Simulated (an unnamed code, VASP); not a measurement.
# Al2O3 (amorphous Al2O3): VASP beside the unnamed code

Wanted: the spread between two codes on one cell, functional and k mesh. Of the first pair: The structure shown is the start of the unnamed-code relaxation below; VASP solves that cell, so the two are compared at the walk's first step.

Method: plane waves, with VASP 6.6.1 beside it; PBE, in the unnamed code.

## 1. The starting structure

The cell holds 155 atoms: 62 Al and 93 O. Its edges and angles: a = 11.825 Å, b = 11.975 Å, c = 12.062 Å, α = 91.3°, β = 91.3°, γ = 90.2°. As first built, before any earlier steps moved the atoms or strained the cell (in the runner's words): 155 atoms (62 Al, 93 O) placed at random at 2.7 g/cm^3, melted at 5000 K for 10 ps at fixed volume with the Morse and Coulomb pair potential with partial charges (Pedone, Malavasi, Menziani, Cormack and Segre, J. Phys. Chem. B 110, 11780 (2006)). Quenched from 5000 K to 300 K at 20 K/ps and fixed volume, held 5 ps, then minimised at fixed cell.

## 2. The unnamed code: relaxation, PBE

The unnamed code runs on its default PAW (the set named soft_2) files.

The two programs are compared at the cell with which this relaxation starts, whose forces are those of its first step.

Contents of input.yaml:

```yaml
crystal:
  lattice:
    - [11.82377, -0.01829, -0.13635]
    - [-0.01829, 11.97405, -0.14169]
    - [-0.13635, -0.14169, 12.06066]
  atoms:
    - { symbol: Al, position: [0.31219, 0.67262, 0.01563] }
    - { symbol: Al, position: [0.85424, 0.93009, 0.46889] }
    - { symbol: Al, position: [0.19098, 0.59063, 0.81657] }
    - { symbol: Al, position: [0.43743, 0.88019, 0.53005] }
    - { symbol: Al, position: [0.02743, 0.75427, 0.68273] }
    - { symbol: Al, position: [0.57071, 0.34989, 0.94595] }
    - { symbol: Al, position: [0.94181, 0.8288, 0.89213] }
    - { symbol: Al, position: [0.05569, 0.58, 0.47609] }
    - { symbol: Al, position: [0.25308, 0.23875, 0.41326] }
    - { symbol: Al, position: [0.84355, 0.24914, 0.24354] }
    - { symbol: Al, position: [0.43104, 0.92697, 0.25976] }
    - { symbol: Al, position: [0.62644, 0.70625, 0.57848] }
    - { symbol: Al, position: [0.19175, 0.05426, 0.17567] }
    - { symbol: Al, position: [0.21004, 0.21809, 0.9792] }
    - { symbol: Al, position: [0.44414, 0.4339, 0.48967] }
    - { symbol: Al, position: [0.07852, 0.32243, 0.56899] }
    - { symbol: Al, position: [0.32288, 0.00853, 0.97021] }
    - { symbol: Al, position: [0.9391, 0.03054, 0.16834] }
    - { symbol: Al, position: [0.18844, 0.85425, 0.53108] }
    - { symbol: Al, position: [0.78454, 0.88238, 0.73968] }
    - { symbol: Al, position: [0.60994, 0.54747, 0.35009] }
    - { symbol: Al, position: [0.58331, 0.72548, 0.78488] }
    - { symbol: Al, position: [0.62113, 0.30635, 0.34025] }
    - { symbol: Al, position: [0.401, 0.65985, 0.24509] }
    - { symbol: Al, position: [0.75064, 0.92824, 0.02105] }
    - { symbol: Al, position: [0.27233, 0.0048, 0.39691] }
    - { symbol: Al, position: [0.04716, 0.17405, 0.76519] }
    - { symbol: Al, position: [0.46736, 0.19791, 0.47635] }
    - { symbol: Al, position: [0.07545, 0.41621, 0.27684] }
    - { symbol: Al, position: [0.2406, 0.1163, 0.6174] }
[... 119 atom lines left out ...]
    - { symbol: O, position: [0.82112, 0.41225, 0.51212] }
    - { symbol: O, position: [0.70661, 0.39491, 0.92643] }
    - { symbol: O, position: [0.59366, 0.34521, 0.21171] }
    - { symbol: O, position: [0.07808, 0.50657, 0.8571] }
    - { symbol: O, position: [0.74103, 0.60402, 0.59027] }
    - { symbol: O, position: [0.3343, 0.15227, 0.94298] }
kpoints:
  mp_grid: { grid: [1, 1, 1] }
hamiltonian:
  xc: pbe
scf:
  occupations: { method: fixed }
output:
  forces: true
  eigenvalues: true
  stress: true
relax:
  f_tol: 0.05
  max_steps: 70
```

Run with:

```console
> dft run input.yaml --threads 4 --pin off --max-ram 8192MiB --backend cpu --events-out ev --progress --plain --runs-dir out
```

Numbers of over 12 decimals in the logs are rounded to 6 here.

What it wrote:

```text
Warning: output.stress: scf.convergence.dr2_threshold = 1e-7 eV (the SCF's general default) is looser than the 1.08e-8 eV advised for a printed stress (1e-10 eV for each atom of the cell: 155, of which 108 are counted). What an SCF threshold leaves in a stress goes as its square root, and in the free energy as the threshold itself, and one threshold admits the most on a small cell: [figures from the program's tests c [...]
Engine: dft, aarch64-unknown-linux-gnu
Pseudopotentials: kind: paw
Pseudopotential: Al, paw, valence charge 3, recommended cutoff 420 eV (normal), Al.paw
Pseudopotential: O, paw, valence charge 6, recommended cutoff 420 eV (normal), O.paw
Functional definition: PBE
  parameter kappa = 0.804
  parameter beta = 0.066725
  exchange = pbe_x(kappa = kappa, mu = beta*pi^2/3)
  correlation = pbe_c(beta = beta)
Crystal: 155 atoms, lattice volume = 1707.064 Å³
Basis set: ecut = 420 eV, 33343 PW (Γ), exchange–correlation on 160×162×162 points (8 copies of the dense FFT grid, shifted against one another)
Bands: 527, of which v1, the nominal top of the filled ones, is band 372 counted from 1 (371 counted from 0)
Symmetry: 1 space group operations
Space group: P1 (ITA 1), of the structure as read, at distance tolerance 1.2e-4 Å
k-points: 1
Non-local potential: Al, projectors of the file, l = 0: 2, l = 1: 2, l = 2: 1
Non-local potential: O, projectors of the file, l = 0: 2, l = 1: 2, l = 2: 1
PAW form: soft (Blöchl's): semilocal exchange-correlation on the pseudo side does not see the compensation charge
PAW one-centre angular grid: Al, 110 points (default); XC on 64 Gauss nodes
PAW one-centre angular grid: O, 110 points (default); XC on 64 Gauss nodes
Initial density: superposition of atomic densities (neutral atoms: chi_scale 0, normalization atom), corrected by the library's trained network
Initial wavefunctions: pseudopotential atomic-orbital guess
Functional: x = pbe(κ = 0.804, μ = 0.219515), c = pbe(β = 0.066725)
SCF iter   1: F=—  HF=-86296.960291 eV  |F-HF|=—  |Δ(HF+E_count)|=         —  Δρ=2.66e-3  dr2=1.98e-1  ethr=1.77e-3  ⟨swp⟩=5.0  Hψ=1918  notcnv=0  defer=150
preconditioner: auto → Resta (q_TF=auto, 2.376 Å⁻¹)  ε∞=3.3  [insulator: Δε(μ)=3.893 eV  Ē_g=16.239 eV  n_scr=390 (ndim 8)  ℏωp=24.5 eV  f_vac=0.064  ε∞_Penn≈3.3]
SCF iter   2: F=—  HF=-86296.925719 eV  |F-HF|=—  |Δ(HF+E_count)|=   3.46e-2  Δρ=1.35e-3  dr2=4.62e-2  ethr=2.66e-5  ⟨swp⟩=2.0  Hψ=823  notcnv=0  defer=153
SCF iter   3: F=—  HF=-86296.928499 eV  |F-HF|=—  |Δ(HF+E_count)|=   2.78e-3  Δρ=5.78e-4  dr2=1.05e-2  ethr=6.21e-6  ⟨swp⟩=2.0  Hψ=662  notcnv=0  defer=153
SCF iter   4: F=—  HF=-86296.927594 eV  |F-HF|=—  |Δ(HF+E_count)|=   9.06e-4  Δρ=1.93e-4  dr2=6.74e-4  ethr=1.41e-6  ⟨swp⟩=3.0  Hψ=672  notcnv=0  defer=152
SCF iter   5: F=—  HF=-86296.927724 eV  |F-HF|=—  |Δ(HF+E_count)|=   1.30e-4  Δρ=1.28e-4  dr2=2.16e-4  ethr=9.06e-8  ⟨swp⟩=2.0  Hψ=827  notcnv=0  defer=152
SCF iter   6: F=-86296.927714 eV  HF=-86296.927707 eV  |F-HF|=7.59e-6  |Δ(HF+E_count)|=   1.71e-5  Δρ=2.67e-5  dr2=1.28e-5  ethr=8.40e-9  ⟨swp⟩=17.0  Hψ=3582  notcnv=0
SCF 1 converged in 6 iterations: F = -86296.927714 eV  dr2 = 1.28e-5
  greatest PAW one-centre occupation: 0.868 electrons in one spin orbital (limit 2), on the O atom at site 72 (counted from 0), in its partial waves of l = 0
relax step   1: F+E_penalty+E_count = -86296.92771431 eV  Δ(F+E_penalty+E_count) = +0.000e0 eV  max|allowed force component| = 1.409e0 eV/Å  Δτ_max = 0.0000 Å  (6 SCF iters, dr2 threshold 6.25e-5 eV, accepted)
Initial density: handed on by an earlier stage of this run
Initial wavefunctions: those handed on with the density
iter 1 solved again at ethr=7.14e-5 eV; its pass at ethr=3.10e-3 eV (dr2=5.31e-1 eV) is discarded
SCF iter   1: F=—  HF=-86298.899635 eV  |F-HF|=—  |Δ(HF+E_count)|=         —  Δρ=5.77e-3  dr2=5.33e-1  ethr=7.14e-5  ⟨swp⟩=1.0  Hψ=1591  notcnv=0  defer=150
[...]
- { symbol: Al, position: [0.759966, 0.469480, 0.631071] }
    - { symbol: Al, position: [0.662517, 0.820650, 0.418699] }
    - { symbol: Al, position: [0.184760, 0.639493, 0.215139] }
    - { symbol: Al, position: [0.641156, 0.106783, 0.874253] }
    - { symbol: Al, position: [0.850529, 0.660386, 0.534166] }
    - { symbol: Al, position: [0.991598, 0.011991, 0.637294] }
    - { symbol: Al, position: [0.620027, 0.801463, 0.171437] }
    - { symbol: Al, position: [0.841931, 0.383206, 0.00927128] }
    - { symbol: Al, position: [0.043053, 0.027321, 0.966049] }
    - { symbol: Al, position: [0.530955, 0.324637, 0.690449] }
    - { symbol: Al, position: [0.389547, 0.559017, 0.642511] }
    - { symbol: Al, position: [0.070076, 0.863702, 0.295819] }
    - { symbol: Al, position: [0.235724, 0.324411, 0.178930] }
    - { symbol: Al, position: [0.499307, 0.844892, 0.984617] }
    - { symbol: O, position: [0.116640, 0.605724, 0.073439] }
    - { symbol: O, position: [0.111534, 0.573020, 0.323967] }
    - { symbol: O, position: [0.578167, 0.955672, 0.233396] }
    - { symbol: O, position: [0.436201, 0.985272, 0.638482] }
    - { symbol: O, position: [0.914600, 0.330699, 0.891641] }
    - { symbol: O, position: [0.721017, 0.208646, 0.801204] }
    - { symbol: O, position: [0.779072, 0.295086, 0.360050] }
    - { symbol: O, position: [0.574732, 0.843361, 0.531106] }
    - { symbol: O, position: [0.328776, 0.789971, 0.552437] }
    - { symbol: O, position: [0.373369, 0.559321, 0.489296] }
    - { symbol: O, position: [0.315039, 0.605615, 0.139100] }
    - { symbol: O, position: [0.919329, 0.110615, 0.739104] }
    - { symbol: O, position: [0.815219, 0.277700, 0.103618] }
    - { symbol: O, position: [0.659453, 0.647598, 0.116378] }
    - { symbol: O, position: [0.686661, 0.00993046, 0.760102] }
    - { symbol: O, position: [0.480964, 0.321255, 0.828866] }
    - { symbol: O, position: [0.275115, 0.560717, 0.923249] }
    - { symbol: O, position: [0.807904, 0.894316, 0.888578] }
    - { symbol: O, position: [0.111312, 0.096270, 0.677778] }
    - { symbol: O, position: [0.255877, 0.549532, 0.686995] }
    - { symbol: O, position: [0.412794, 0.916332, 0.385593] }
    - { symbol: O, position: [0.873280, 0.506170, 0.075102] }
    - { symbol: O, position: [0.046530, 0.984271, 0.219329] }
    - { symbol: O, position: [0.858539, 0.453486, 0.738386] }
[...]
- { symbol: O, position: [0.461677, 0.701312, 0.00181587] }
    - { symbol: O, position: [0.298690, 0.689119, 0.320897] }
    - { symbol: O, position: [0.833467, 0.414365, 0.517369] }
    - { symbol: O, position: [0.713149, 0.402906, 0.930272] }
    - { symbol: O, position: [0.607665, 0.314610, 0.200201] }
    - { symbol: O, position: [0.075158, 0.514404, 0.864673] }
    - { symbol: O, position: [0.727302, 0.600156, 0.587198] }
    - { symbol: O, position: [0.326310, 0.148654, 0.969370] }
```

Wall time 4.2 min (4 threads of Arm Neoverse V2, shared host); peak memory 2.4 GiB.

Reading the cycles: dr2 is the Hartree energy of the density residual (eV), the measure of convergence; HF is the Harris–Foulkes estimate of the energy, which meets the free energy F at convergence.

## 3. VASP: single point, PBE, start cell, pair 1

The same cell, functional and mesh now go to VASP, with its own data sets.

Lines of VASP's logs that name or quote its potential files are left out.

Contents of INCAR:

```
SYSTEM = Al2O3
PREC = Accurate
ENCUT = 520
EDIFF = 1E-06
NELM = 120
ISMEAR = 0
SIGMA = 0.01
LREAL = Auto
ALGO = Normal
GGA = PE
NBANDS = 480
LORBIT = 11
LWAVE = .FALSE.
LCHARG = .FALSE.
ISIF = 2
LASPH = .TRUE.
GGA_COMPAT = .FALSE.
EFERMI = MIDGAP
```

Contents of POSCAR:

```
Al2O3
1.0
   11.8237700000     -0.0182900000     -0.1363500000
   -0.0182900000     11.9740500000     -0.1416900000
   -0.1363500000     -0.1416900000     12.0606600000
Al O
62 93
Direct
    0.3121874839      0.6726232214      0.0156269017
    0.8542406481      0.9300914499      0.4688931095
    0.1909831933      0.5906265914      0.8165661282
    0.4374299389      0.8801870236      0.5300503680
    0.0274266341      0.7542676109      0.6827331008
    0.5707130508      0.3498874755      0.9459509082
    0.9418062443      0.8288032207      0.8921276621
    0.0556864069      0.5800022430      0.4760911392
    0.2530762385      0.2387483035      0.4132638838
    0.8435518534      0.2491417146      0.2435371849
    0.4310362079      0.9269703637      0.2597630824
    0.6264409337      0.7062541774      0.5784828008
    0.1917531736      0.0542588587      0.1756730961
    0.2100432608      0.2180870325      0.9792034723
    0.4441394252      0.4338970174      0.4896694940
    0.0785180130      0.3224269346      0.5689896410
    0.3228787228      0.0085329562      0.9702067340
    0.9391007776      0.0305433870      0.1683385556
    0.1884370585      0.8542468693      0.5310763782
    0.7845377332      0.8823793176      0.7396772685
    0.6099364468      0.5474722605      0.3500916350
    0.5833069314      0.7254836771      0.7848764232
    0.6211297910      0.3063516520      0.3402465547
    0.4009962060      0.6598486969      0.2450918768
    0.7506360196      0.9282416265      0.0210495758
    0.2723333359      0.0048036672      0.3969113864
    0.0471606749      0.1740499064      0.7651895907
    0.4673610616      0.1979064494      0.4763475668
    0.0754462783      0.4162088195      0.2768388901
    0.2406009240      0.1162998638      0.6174027345
[... 119 atom lines left out ...]
    0.8211228061      0.4122481720      0.5121172090
    0.7066140636      0.3949115263      0.9264336978
    0.5936584094      0.3452094448      0.2117096453
    0.0780826301      0.5065680358      0.8571025293
    0.7410268143      0.6040219030      0.5902681005
    0.3342978044      0.1522730484      0.9429796606
```

Contents of KPOINTS:

```
Automatic mesh
0
Gamma
1 1 1
0 0 0
```

Potentials, in the order of the species: Al and O (PBE family, release 64).

Run with:

```console
> export OMP_NUM_THREADS=3
> mpirun -np 1 vasp_gam
```

What it wrote:

```text
[banner, memory and clock lines left out]
running    1 mpi-ranks, on    1 nodes
[...]
Offloading initialized ...    1 GPUs detected
[...]
LDA part: xc-table for (Slater+PW92), standard interpolation
 POSCAR, INCAR and KPOINTS ok, starting setup
[...]
entering main loop
       N       E                     dE             d eps       ncg     rms          rms(c)
DAV:   1     0.651455935060E+04    0.65146E+04   -0.43926E+05   976   0.153E+03
DAV:   2    -0.741731232836E+03   -0.72563E+04   -0.70141E+04  1176   0.369E+02
DAV:   3    -0.130190325007E+04   -0.56017E+03   -0.55647E+03  1120   0.108E+02
DAV:   4    -0.131199671030E+04   -0.10093E+02   -0.10057E+02  1128   0.160E+01
[...]
DAV:  17    -0.112722937088E+04    0.44390E-05   -0.79536E-05  1136   0.186E-02    0.875E-03
DAV:  18    -0.112722937135E+04   -0.47412E-06   -0.11057E-05  1112   0.578E-03    0.583E-03
DAV:  19    -0.112722937056E+04    0.79669E-06   -0.18422E-06   760   0.496E-03
   1 F= -.11272294E+04 E0= -.11272294E+04  d E =0.000000E+00
```

OUTCAR, selected parts (step 3):

```text
  FREE ENERGIE OF THE ION-ELECTRON SYSTEM (eV)
  ---------------------------------------------------
  free  energy   TOTEN  =     -1127.2293705562 eV

  energy  without entropy=    -1127.2293705562  energy(sigma->0) =    -1127.22937056
```

The run ends at a pressure of 20.83 GPa, with forces up to 1.6 eV/Å.

## 4. Side by side

Known differences besides the potentials themselves: fixed occupations in the unnamed code, narrow Gaussian smearing in VASP; the cutoff is 420 eV in the unnamed code and 520 eV in VASP (PREC = Accurate, projectors in real space). Total energies have different zeros and are not compared.

Forces on 9 of the 155 atoms, those with the largest forces and the largest differences (eV/Å; atoms numbered as in POSCAR):

| atom | unnamed code x, y, z | VASP x, y, z |
| --- | --- | --- |
| Al6 | -0.667, 0.522, -0.171 | -0.706, 0.564, -0.188 |
| Al41 | -0.162, 0.414, -0.887 | -0.185, 0.451, -0.933 |
| O66 | 0.312, 1.063, -0.445 | 0.312, 1.090, -0.467 |
| O84 | 1.111, 0.350, -0.276 | 1.140, 0.355, -0.283 |
| O110 | 0.976, -0.798, -0.506 | 0.993, -0.812, -0.522 |
| O112 | -0.844, 0.240, -0.991 | -0.867, 0.267, -1.044 |
| O125 | 0.322, 0.496, 1.409 | 0.326, 0.503, 1.451 |
| O131 | -1.079, 0.846, -0.671 | -1.110, 0.865, -0.699 |
| O152 | 0.724, -0.405, -1.053 | 0.736, -0.405, -1.083 |

The forces differ by 17 meV/Å r.m.s., which is 4.4 % of the r.m.s. force of 0.396 eV/Å (both taken over all components).

## 5. The unnamed code: relaxation, PBE

This run makes the geometry at which the two programs are then compared.

The structure compared here is the end of the unnamed-code relaxation.

This is the run of step 2 again, met here at its other cell.

## 6. VASP: single point, PBE, relaxed atoms in a fixed cell, pair 2

The same cell, functional and mesh now go to VASP, with its own data sets.

Changes to INCAR since step 3:

```diff
@@ -2,3 +2,3 @@
 PREC = Accurate
-ENCUT = 520
+ENCUT = 600
 EDIFF = 1E-06
```

Contents of POSCAR:

```
Al2O3
1.0
   11.8237700000     -0.0182900000     -0.1363500000
   -0.0182900000     11.9740500000     -0.1416900000
   -0.1363500000     -0.1416900000     12.0606600000
Al O
62 93
Direct
    0.3146100000      0.6710000000      0.0101800000
    0.8591600000      0.9242200000      0.4774800000
    0.1904100000      0.5856000000      0.8059400000
    0.4356300000      0.8922000000      0.5285600000
    0.0297300000      0.7469700000      0.6794700000
    0.5711200000      0.3614800000      0.9418500000
    0.9313300000      0.8163000000      0.8808900000
    0.0554300000      0.5900200000      0.4691400000
    0.2721300000      0.2355800000      0.4087000000
    0.8652300000      0.2680600000      0.2419100000
    0.4298400000      0.9235800000      0.2321300000
    0.6132700000      0.7056900000      0.5841600000
    0.1728200000      0.0627200000      0.1901200000
    0.1940100000      0.2126700000      0.9876500000
    0.4509900000      0.4332100000      0.4774000000
    0.0932700000      0.3286000000      0.5628500000
    0.3103500000      0.0007000000      0.9882000000
    0.9069000000      0.0387400000      0.1821600000
    0.1861900000      0.8570900000      0.5340400000
    0.7701800000      0.8830600000      0.7398000000
    0.6171700000      0.5516100000      0.3511000000
    0.5696500000      0.7178800000      0.7909100000
    0.6296800000      0.3004400000      0.3419200000
    0.4127400000      0.6515900000      0.2403800000
    0.7694400000      0.9414000000      0.0208500000
    0.2795500000      0.9994500000      0.3893400000
    0.0420000000      0.1875200000      0.7696600000
    0.4841700000      0.1823800000      0.4780800000
    0.0930900000      0.4296600000      0.3002800000
    0.2488700000      0.1191300000      0.6267900000
[... 119 atom lines left out ...]
    0.8334700000      0.4143700000      0.5173700000
    0.7131500000      0.4029100000      0.9302700000
    0.6076600000      0.3146100000      0.2002000000
    0.0751600000      0.5144000000      0.8646700000
    0.7273000000      0.6001600000      0.5872000000
    0.3263100000      0.1486500000      0.9693700000
```

KPOINTS is that of step 3.

What it wrote:

```text
[... set-up lines as in an earlier step ...]
 entering main loop
       N       E                     dE             d eps       ncg     rms          rms(c)
DAV:   1     0.691039281146E+04    0.69104E+04   -0.47425E+05   976   0.172E+03
DAV:   2    -0.675141777689E+03   -0.75855E+04   -0.73180E+04  1168   0.384E+02
DAV:   3    -0.129202936230E+04   -0.61689E+03   -0.61244E+03  1120   0.114E+02
DAV:   4    -0.130374312260E+04   -0.11714E+02   -0.11666E+02  1128   0.172E+01
[...]
DAV:  17    -0.113263796931E+04    0.45766E-05   -0.68804E-05  1136   0.167E-02    0.139E-02
DAV:  18    -0.113263796800E+04    0.13112E-05   -0.19312E-05  1128   0.858E-03    0.884E-03
DAV:  19    -0.113263796730E+04    0.69966E-06   -0.83082E-06  1128   0.618E-03
   1 F= -.11326380E+04 E0= -.11326380E+04  d E =0.000000E+00
```

Parts of OUTCAR (step 6):

```text
  FREE ENERGIE OF THE ION-ELECTRON SYSTEM (eV)
  ---------------------------------------------------
  free  energy   TOTEN  =     -1132.6379672989 eV

  energy  without entropy=    -1132.6379672989  energy(sigma->0) =    -1132.63796730
```

The run ends at a pressure of 9.68 GPa, with forces up to 0.057 eV/Å.

## 7. Differences

What differs besides the data sets and the points named for the pairs above, as far as they apply: the cutoff is 420 eV in the unnamed code and 600 eV in VASP (PREC = Accurate, projectors in real space). Total energies have different zeros and are not compared.

The two programs side by side:

| quantity | unnamed code | VASP | difference |
| --- | --- | --- | --- |
| pressure (GPa) | 9.92 | 9.68 | +0.24 |
| gap on the k mesh (eV) | 3.312 | 3.300 | +0.012 |

The largest component of a force difference here is 39 meV/Å. A gap on the mesh is an upper bound, since the band edges may lie between its points.

## 8. Outcome

```json
{"r.m.s. force difference (single point, PBE, start cell, pair 1)": "4.4 % of the r.m.s. force", "difference in gap on the k mesh (single point, PBE, relaxed atoms in a fixed cell, pair 2)": "0.012 eV", "r.m.s. force difference (single point, PBE, relaxed atoms in a fixed cell, pair 2)": "11 meV/Å"}
```

**Reading.** The r.m.s. force difference is 4.4 % of the r.m.s. force (single point, PBE, start cell, pair 1), beyond the 3 % picked in this series as the mark of a large difference. What causes the difference of the single point, PBE, start cell, pair 1 pair stays open here. Such differences can come from data sets, numerical settings and the points named under the comparisons, not from the functional's error against experiment.

[Lines on the potential files, build, host, timing and source positions are cut from VASP's logs without a mark.]

[Logs are printed without paths, hosts, clocks, repeated set-up lines and the standing remarks that a program may print on its own settings, such as how far it seeks lower states.]

[Hosts, paths, dates, database ids (printed as entryN), source tags and the programs' standing remarks are cut or masked in the printed files.]

[VASP runs that did not converge can be left out without a line of their own.]
